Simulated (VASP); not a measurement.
# CaMnF6 (CaMnF6 (R-3)) (R-3) in VASP: relaxation of cell and atoms with PBEsol

Aim: the relaxation of cell and atoms of CaMnF6 (CaMnF6 (R-3)) with PBEsol.

Program: VASP 6.6.1. These are calculated values, not measurements. Logs are shortened: lines on timing, memory, paths and dates and some standing lists are left out, and cuts for length are marked.

## (1) The cell of the first run

The structure is trigonal, space group R-3 (No. 148). The conventional cell has a = 5.241 Å, b = 5.241 Å, c = 14.023 Å, α = 90.00°, β = 90.00°, γ = 120.00°. Within 3.0 Å of Ca (site symmetry -3) lie 6 F at 2.27 Å. Mn (site symmetry -3) has 6 F at 1.81 Å within 2.4 Å. Within 2.4 Å of F (site symmetry 1) lie 1 Mn at 1.81 Å and 1 Ca at 2.27 Å.

## (2) Relaxation of cell and atoms, PBEsol, collinear spin, ferromagnetic start

The input, INCAR:

```
SYSTEM = CaMnF6
PREC = Accurate
ENCUT = 600
EDIFF = 1E-7
ISMEAR = -1
SIGMA = 0.01
LREAL = .FALSE.
LASPH = .TRUE.
NELM = 150
ALGO = Normal
ISIF = 3
LWAVE = .FALSE.
LCHARG = .FALSE.
ISPIN = 2
MAGMOM = 0 4 0 0 0 0 0 0
LORBIT = 11
LMAXMIX = 4
GGA = PS
IBRION = 2
NSW = 80
EDIFFG = -0.01
KPAR = 4
```

The input, KPOINTS:

```
Automatic mesh
0
G
  6 6 6
  0 0 0
```

The input, POSCAR:

```
CaMnF6
1.0
    2.6205956000      1.5130016000      4.6743806000
   -2.6205956000      1.5130016000      4.6743806000
    0.0000000000     -3.0260031000      4.6743806000
Ca Mn F
1 1 6
Direct
    0.5000000000      0.5000000000      0.5000000000
    1.0000000000      0.0000000000      0.0000000000
    0.3521920600      0.7887834500      0.0832048000
    0.0832048000      0.3521920600      0.7887834500
    0.2112165500      0.9167952000      0.6478079400
    0.9167952000      0.6478079400      0.2112165500
    0.6478079400      0.2112165500      0.9167952000
    0.7887834500      0.0832048000      0.3521920600
```

Potentials or basis: VASP PAW PBE potentials, release 64 (Ca_sv, Mn_pv, F).

The run is started by

```sh
$ cat potpaw_PBE.64/Ca_sv/POTCAR potpaw_PBE.64/Mn_pv/POTCAR potpaw_PBE.64/F/POTCAR > POTCAR
$ mpirun -np 4 vasp_std > vasp.out
```

OUTCAR:

```text
SYSTEM = CaMnF6
   PREC = Accurate
   ENCUT = 600
   EDIFF = 1E-7
   ISMEAR = -1
   LREAL = .FALSE.
   LASPH = .TRUE.
   NELM = 150
   ISIF = 3
   ISPIN = 2
   LORBIT = 11
   GGA = PS
   IBRION = 2
   NSW = 80
   EDIFFG = -0.01

 ion  position               nearest neighbor table
   1  0.500  0.500  0.500-   3 2.27   7 2.27   5 2.27   8 2.27   4 2.27   6 2.27
   2  0.000  0.000  0.000-   5 1.81   8 1.81   7 1.81   3 1.81   4 1.81   6 1.81
   3  0.352  0.789  0.083-   2 1.81   1 2.27
   4  0.083  0.352  0.789-   2 1.81   1 2.27
   5  0.211  0.917  0.648-   2 1.81   1 2.27
   6  0.917  0.648  0.211-   2 1.81   1 2.27
   7  0.648  0.211  0.917-   2 1.81   1 2.27
   8  0.789  0.083  0.352-   2 1.81   1 2.27

  LATTYP: Found a trigonal (rhomboedric) cell.
 ALAT       =     5.5683506655
 COS(alpha) =     0.5570274084

  Lattice vectors:

 A1 = (   2.6205956000,   1.5130016000,   4.6743806000)
 A2 = (  -2.6205956000,   1.5130016000,   4.6743806000)
 A3 = (   0.0000000000,  -3.0260031000,   4.6743806000)

Analysis of symmetry for initial positions (statically):
=====================================================================
 Subroutine PRICEL returns:
 Original cell was already a primitive cell.

 Routine SETGRP: Setting up the symmetry group for a
 trigonal (rhombohedral) supercell.

 Subroutine GETGRP returns: Found  6 space group operations
 (whereof  6 operations were pure point group operations)
 out of a pool of 12 trial point group operations.

The static configuration has the point symmetry S_6 .

Analysis of symmetry for dynamics (positions and initial velocities):
=====================================================================
 Subroutine PRICEL returns:
 Original cell was already a primitive cell.

 Routine SETGRP: Setting up the symmetry group for a
 trigonal (rhombohedral) supercell.

 Subroutine GETGRP returns: Found  6 space group operations
 (whereof  6 operations were pure point group operations)
 out of a pool of 12 trial point group operations.

The dynamic configuration has the point symmetry S_6 .

Analysis of structural, dynamic, and magnetic symmetry:
=====================================================================
 Subroutine PRICEL returns:
 Original cell was already a primitive cell.

 Routine SETGRP: Setting up the symmetry group for a
 trigonal (rhombohedral) supercell.

 Subroutine GETGRP returns: Found  6 space group operations
 (whereof  6 operations were pure point group operations)
 out of a pool of 12 trial point group operations.

The overall configuration has the point symmetry S_6 .

 Subroutine INISYM returns: Found  6 space group operations
 (whereof  6 operations are pure point group operations),
 and found     1 'primitive' translations

----------------------------------------------------------------------------------------

                                     Primitive cell

  volume of cell :     111.2025

  direct lattice vectors                    reciprocal lattice vectors
     2.620595600  1.513001600  4.674380600     0.190796321  0.110156308  0.071310695
    -2.620595600  1.513001600  4.674380600    -0.190796321  0.110156308  0.071310695
     0.000000000 -3.026003100  4.674380600     0.000000000 -0.220312616  0.071310697

  length of vectors
     5.568350666  5.568350666  5.568350631     0.231566111  0.231566111  0.231566112

  position of ions in fractional coordinates (direct lattice)
     0.500000000  0.500000000  0.500000000
     0.000000000  0.000000000  0.000000000
     0.352192060  0.788783450  0.083204800
     0.083204800  0.352192060  0.788783450
     0.211216550  0.916795200  0.647807940
     0.916795200  0.647807940  0.211216550
     0.647807940  0.211216550  0.916795200
     0.788783450  0.083204800  0.352192060

  ion indices of the primitive-cell ions
   primitive index   ion index
                 1           1
                 2           2
                 3           3
                 4           4
                 5           5
                 6           6
                 7           7
                 8           8

----------------------------------------------------------------------------------------

 KPOINTS: Automatic mesh

Automatic generation of k-mesh.
 Grid dimensions read from file:
 generate k-points for:    6    6    6

 Generating k-lattice:

  Cartesian coordinates                     Fractional coordinates (reciprocal lattice)
     0.031799387  0.018359385  0.011885116     0.166666667  0.000000000  0.000000000
    -0.031799387  0.018359385  0.011885116     0.000000000  0.166666667  0.000000000
     0.000000000 -0.036718769  0.011885116    -0.000000000 -0.000000000  0.166666667

  Length of vectors
     0.038594352  0.038594352  0.038594352

  Shift w.r.t. Gamma in fractional coordinates (k-lattice)
     0.000000000  0.000000000  0.000000000

 Subroutine IBZKPT returns following result:
 ===========================================

 Found     40 irreducible k-points:

 Following reciprocal coordinates:
            Coordinates               Weight
  0.000000  0.000000  0.000000      1.000000
  0.166667 -0.000000  0.000000      6.000000
  0.333333  0.000000 -0.000000      6.000000
  0.500000 -0.000000 -0.000000      3.000000
  0.166667  0.166667  0.000000      6.000000
  0.333333  0.166667 -0.000000      6.000000
[... 16 lines left out ...]
  0.333333  0.333333  0.166667      6.000000
  0.500000  0.333333  0.166667      6.000000
 [... further k-points ...]
   k-points           NKPTS =     40   k-points in BZ     NKDIM =     40   number of bands    NBANDS=     41
   number of dos      NEDOS =    301   number of ions     NIONS =      8
   total plane-waves  NPLWV = 110592
   dimension x,y,z NGX =    48 NGY =   48 NGZ =   48
   dimension x,y,z NGXF=    96 NGYF=   96 NGZF=   96
   ions per type =               1   1   6
   NGX,Y,Z   is equivalent  to a cutoff of  14.33, 14.33, 14.33 a.u.
   NGXF,Y,Z  is equivalent  to a cutoff of  28.66, 28.66, 28.66 a.u.
 SYSTEM =  CaMnF6
   PREC   = accura    normal or accurate (medium, high low for compatibility)
   ISTART =      0    job   : 0-new  1-cont  2-samecut
   ICHARG =      2    charge: 1-file 2-atom 10-const
   ISPIN  =      2    spin polarized calculation?
   LNONCOLLINEAR =      F non collinear calculations
   LSORBIT =      F    spin-orbit coupling
   LASPH  =      T    aspherical Exc in radial PAW
   ENCUT  =  600.0 eV  44.10 Ry    6.64 a.u.  11.12 11.12 11.12*2*pi/ulx,y,z
   NELM   =    150;   NELMIN=  2; NELMDL= -5     # of ELM steps
   EDIFF  = 0.1E-06   stopping-criterion for ELM
   LREAL  =      F    real-space projection
   EDIFFG = -.1E-01   stopping-criterion for IOM
   NSW    =     80    number of steps for IOM
   IBRION =      2    ionic relax: 0-MD 1-quasi-New 2-CG
   NFREE  =      1    steps in history (QN), initial steepest desc. (CG)
   ISIF   =      3    stress and relaxation
   ISYM   =      2    0-nonsym 1-usesym 2-fastsym
   POTIM  = 0.5000    time-step for ionic-motion
   TEBEG  =    0.0;   TEEND  =   0.0 temperature during run
   PSTRESS=    0.0 pullay stress
   NELECT =      65.0000    total number of electrons
   NUPDOWN=      -1.0000    fix difference up-down
   EMIN   =  10.00;   EMAX   =-10.00  energy-range for DOS
   EFERMI =   0.00;   METHOD = LEGACY
   ISMEAR =    -1;   SIGMA  =   0.01  broadening in eV -4-tet -1-fermi 0-gaus
   EFERMI_NEDOS =   21; number of points for ismear=-14 and -15
   IALGO  =     38    algorithm
   IMIX   =      4    mixing-type and parameters
     AMIX     =   0.40;   BMIX     =  1.00
     AMIX_MAG =   1.60;   BMIX_MAG =  1.00
  volume/ion in A,a.u.               =      13.90        93.80
  Fermi-wavevector in a.u.,A,eV,Ry     =   1.368803  2.586663 25.492182  1.873623
  Thomas-Fermi vector in A             =   2.494735
   LORBIT       =     11    0 simple, 1 ext, 2 COOP (PROOUT), +10 PAW based schemes
   GGA     = PS    functional components
   LHFCALC =     F    Hartree Fock is set to
   AEXX    =    0.0000 exact exchange contribution
   IVDW    =     0    specifies the selected vdW correction
   LEPSILON=     F    determine dielectric tensor
   LRPA    =     F    only Hartree local field effects (RPA)
 conjugate gradient relaxation of ions
 spin polarized calculation
  energy-cutoff  :      600.00
  volume of cell :      111.20
 maximum number of plane-waves:      3750
 NGX is ok and might be reduce to    48
   NGX = 23   NGY = 23   NGZ = 23

--------------------------------------- Ionic step        1  -------------------------------------------

 number of electron      65.0000009 magnetization       3.0000022

 Free energy of the ion-electron system (eV)
  ---------------------------------------------------
  ext. energy  EPLUGINS =         0.00000000
  ---------------------------------------------------
  free energy    TOTEN  =       -47.24195992 eV

  energy without entropy =      -47.24195992  energy(sigma->0) =      -47.24195992

------------------------ aborting loop because EDIFF is reached ----------------------------------------

  FORCE on cell =-STRESS in cart. coord.  units (eV):
  Direction    XX          YY          ZZ          XY          YZ          ZX
  --------------------------------------------------------------------------------------
  -------------------------------------------------------------------------------------
  Total       -0.2866044     -0.2866044     -0.0626837      0.0000085     -0.0000000      0.0000000
  in kB       -4.1293221     -4.1293220     -0.9031299      0.0001232     -0.0000000      0.0000000
  external PRESSURE =      -3.0539247 kB  Pullay stress =       0.0000000 kB
[... 107 lines left out ...]
  FREE ENERGIE OF THE ION-ELECTRON SYSTEM (eV)
  ---------------------------------------------------
  free  energy   TOTEN  =       -47.2433988854 eV

  energy  without entropy=      -47.2433988854  energy(sigma->0) =      -47.24339889

[... ionic steps 4 to 20 ...]

--------------------------------------- Ionic step       21  -------------------------------------------

 number of electron      65.0000004 magnetization       3.0000001

------------------------ aborting loop because EDIFF is reached ----------------------------------------
[... 79 lines left out ...]
--------------------------------------- Ionic step       23  -------------------------------------------

 number of electron      65.0000003 magnetization       3.0000001

 Free energy of the ion-electron system (eV)
  ---------------------------------------------------
  ext. energy  EPLUGINS =         0.00000000
  ---------------------------------------------------
  free energy    TOTEN  =       -47.24675848 eV

  energy without entropy =      -47.24675848  energy(sigma->0) =      -47.24675848

 E-fermi :  -1.2468     XC(G=0):  -9.1067

 val. band max:       -1.4588195243   @ k =   0.5000   0.5000  -0.0000
 cond. band min:       0.9265144588   @ k =   0.5000   0.5000  -0.0000
 fundamental gap:      2.3853339832
 Fermi energy:        -1.2468050440

 spin component 1

 k-point     1 :       0.0000    0.0000    0.0000
  band No.  band energies     occupation
      1     -51.2224      1.00000
      2     -51.2224      1.00000
      3     -51.2189      1.00000
      4     -38.4986      1.00000
      5     -23.2390      1.00000
      6     -22.7106      1.00000
[... 1045 lines left out ...]
     40       7.2490      0.00000
     41       8.4593      0.00000

 [... further k-points ...]

 spin component 2

 k-point     1 :       0.0000    0.0000    0.0000
  band No.  band energies     occupation
      1     -48.2404      1.00000
      2     -48.2288      1.00000
      3     -48.2288      1.00000
      4     -38.4963      1.00000
      5     -23.1522      1.00000
      6     -22.6289      1.00000
[... 1045 lines left out ...]
     40       7.3286      0.00000
     41       8.4871      0.00000

 [... further k-points ...]

------------------------ aborting loop because EDIFF is reached ----------------------------------------

  FORCE on cell =-STRESS in cart. coord.  units (eV):
  Direction    XX          YY          ZZ          XY          YZ          ZX
  --------------------------------------------------------------------------------------
  -------------------------------------------------------------------------------------
  Total        0.0098444      0.0098444      0.0179552      0.0000121      0.0000000      0.0000000
  in kB        0.1396697      0.1396697      0.2547417      0.0001720      0.0000000      0.0000000
  external PRESSURE =       0.1780270 kB  Pullay stress =       0.0000000 kB
[... 23 lines left out ...]
  FREE ENERGIE OF THE ION-ELECTRON SYSTEM (eV)
  ---------------------------------------------------
  free  energy   TOTEN  =       -47.2467584843 eV

  energy  without entropy=      -47.2467584843  energy(sigma->0) =      -47.24675848

 reached required accuracy - stopping structural energy minimisation

 total charge

# of ion       s       p       d       tot
------------------------------------------
    1        2.020   5.870   0.218   8.109
    2        0.356   6.495   4.857  11.709
    3        1.733   4.345   0.000   6.078
    4        1.733   4.345   0.000   6.078
    5        1.733   4.345   0.000   6.078
    6        1.733   4.345   0.000   6.078
    7        1.733   4.345   0.000   6.078
    8        1.733   4.345   0.000   6.078
--------------------------------------------------
tot         12.778  38.434   5.076  56.287

 magnetization (x)

# of ion       s       p       d       tot
------------------------------------------
    1        0.000  -0.000   0.003   0.003
    2        0.009   0.021   2.658   2.688
    3        0.000   0.035   0.000   0.035
    4        0.000   0.035   0.000   0.035
    5        0.000   0.035   0.000   0.035
    6        0.000   0.035   0.000   0.035
    7        0.000   0.035   0.000   0.035
    8        0.000   0.035   0.000   0.035
--------------------------------------------------
tot          0.011   0.230   2.661   2.902
```

It took 52 min on 4 MPI ranks of Intel Xeon Platinum 8259CL at 2.50GHz (Skylake/Cascade Lake), shared host; peak memory 0.65 GiB.

Results:

- Free energy: -47.2468 eV
- Relaxed volume: 14.12 Å³/atom
- Relaxed cell: a = 5.601 Å, b = 5.601 Å, c = 5.601 Å, α = 56.07°, β = 56.07°, γ = 56.07°
- Space group after relaxing (to 0.05 Å): R-3 (No. 148)
- Energy gained by relaxing: 0.6 meV/atom
- Ionic steps: 23
- Pressure after relaxing: 0.0 GPa
- Band gap on the k mesh: 2.39 eV, direct
- Net moment: 3.00 μB per cell
- Site moments: Ca +0.00; Mn +2.69; F +0.04 μB
- Valence electrons inside the program's atomic spheres: Ca 8.11; Mn 11.71; F 6.08

Forces in eV/Å, atoms in the order of the input:
```
Ca   0.000  0.000  0.000
Mn   0.000  0.000  0.000
F   -0.003  0.001 -0.001
F    0.000 -0.003 -0.001
F   -0.002 -0.002  0.001
F    0.000  0.003  0.001
F    0.003 -0.001  0.001
F    0.002  0.002 -0.001
```

The path:
```csv
step,energy change (eV),largest force (eV/Å),pressure (GPa),volume (Å³)
1,0.0000,0.0512,-0.31,111.20
2,-0.0012,0.0433,0.03,110.78
3,-0.0014,0.0423,0.24,110.51
4,-0.0018,0.0517,-0.04,110.58
5,-0.0019,0.0319,0.04,110.56
6,-0.0022,0.0288,0.03,110.65
7,-0.0031,0.0203,-0.01,110.89
8,-0.0037,0.0114,-0.07,111.39
9,-0.0037,0.0208,0.19,111.19
10,-0.0038,0.0133,0.07,111.29
11,-0.0038,0.0144,0.02,111.32
12,-0.0038,0.0105,0.03,111.31
13,-0.0039,0.0105,0.02,111.38
14,-0.0041,0.0109,-0.01,111.59
15,-0.0043,0.0138,-0.06,112.01
16,-0.0044,0.0235,-0.16,112.85
17,-0.0044,0.0190,-0.12,112.49
18,-0.0045,0.0182,-0.09,112.51
19,-0.0046,0.0195,-0.02,112.57
20,-0.0046,0.0331,0.12,112.69
21,-0.0046,0.0276,0.07,112.65
22,-0.0047,0.0203,0.06,112.72
23,-0.0048,0.0029,0.02,112.93
```

Final structure:
```
Ca Mn F
1.0
     2.63236    1.51977    4.70458
    -2.63234    1.51981    4.70458
    -0.00002   -3.03958    4.70458
Ca Mn F
1 1 6
Direct
  0.50000 0.50000 0.50000
  0.00000 0.00000 0.00000
  0.34422 0.78463 0.09402
  0.09402 0.34422 0.78463
  0.21537 0.90598 0.65578
  0.90598 0.65578 0.21537
  0.65578 0.21537 0.90598
  0.78463 0.09402 0.34422
```

Levels at points of the mesh, in eV from the valence-band top:
Spin up:
| k point | band 32 | band 33 | band 34 | band 35 | band 36 | band 37 |
| --- | --- | --- | --- | --- | --- | --- |
| (0.00, 0.00, 0.00) | -0.33 | -0.30 | -0.30 | 2.55 | 2.55 | 6.95 |
| (0.50, 0.00, 0.00) | -0.25 | -0.15 | -0.03 | 2.71 | 2.77 | 8.18 |
| (0.50, 0.50, 0.00) | -0.37 | -0.13 | 0.00 | 2.53 | 2.59 | 8.15 |
| (0.50, 0.50, 0.50) | -0.17 | -0.10 | -0.10 | 2.75 | 2.75 | 8.20 |
Spin down:
| k point | band 29 | band 30 | band 31 | band 32 | band 33 | band 34 |
| --- | --- | --- | --- | --- | --- | --- |
| (0.00, 0.00, 0.00) | -1.59 | -1.36 | -1.36 | 2.41 | 2.42 | 2.42 |
| (0.50, 0.00, 0.00) | -1.35 | -1.33 | -1.28 | 2.47 | 2.50 | 2.57 |
| (0.50, 0.50, 0.00) | -1.56 | -1.45 | -1.34 | 2.39 | 2.52 | 2.58 |
| (0.50, 0.50, 0.50) | -1.45 | -1.31 | -1.31 | 2.50 | 2.56 | 2.56 |

Caveat: the PAW data sets were made with another functional, which shifts forces and pressure a little; a cell with one magnetic atom can't hold antiferromagnetic order, which such compounds often take. A k mesh can miss the band edges.
